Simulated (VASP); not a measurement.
Wanted: the native input for a VASP 6.6.1 run.

| Quantity | Value |
| --- | --- |
| Task | single point |
| Functional | PBEsol |
| Potentials or basis | VASP PAW PBE potentials, release 64 (Ga_d, Sn_d) |
| Cutoff | 520 eV |
| k mesh | 5 × 5 × 5 |
| Occupations | fermi-dirac, width 0.1 eV |
| Spin | no spin polarisation |
| Dipole correction | no |
| Further INCAR settings | ALGO = Normal; EDIFF = 1e-06; NBANDS = 36 |

The structure of GaSn3 lies in POSCAR:

```
GaSn3
1.0
    0.0000000000      3.6342514003      3.6342514003
    3.6342514003      0.0000000000      3.6342514003
    3.6342514003      3.6342514003      0.0000000000
Ga Sn
1 3
Direct
    0.0000000000      0.0000000000      0.0000000000
    0.2500000000      0.2500000000      0.2500000000
    0.7500000000      0.7500000000      0.7500000000
    0.5000000000      0.5000000000      0.5000000000
```

The cell comes from a database or a generator and needn't be the stable form of this composition.

The input as run:

INCAR

```
SYSTEM = GaSn3
  ALGO = Normal
  EDIFF = 1E-6
  ENCUT = 520
  GGA = PS
  ISIF = 2
  ISMEAR = -1
  LASPH = .TRUE.
  LCHARG = .FALSE.
  LREAL = .FALSE.
  LWAVE = .FALSE.
  NBANDS = 36
  NELM = 100
  PREC = Accurate
  SIGMA = 0.1
```

KPOINTS

```
k-points
0
G
  5 5 5
  0 0 0
```

Potentials or basis: VASP PAW PBE potentials, release 64 (Ga_d, Sn_d).

Command:

```sh
$ cat potpaw_PBE.64/Ga_d/POTCAR potpaw_PBE.64/Sn_d/POTCAR > POTCAR
$ mpirun -np 1 vasp_std > vasp.out
```

Results of the run:

| Item | Value |
| --- | --- |
| Pressure | 0.0 GPa |
| Band gap on the k mesh | none (metal or under the smearing width) |

Caveat: the PAW data sets were made with another functional, which shifts forces and pressure a little.

Wall time 23 s on 1 thread of Intel(R) Xeon(R) Platinum 8488C (Sapphire Rapids), on a shared host, peak memory 0.24 GiB.
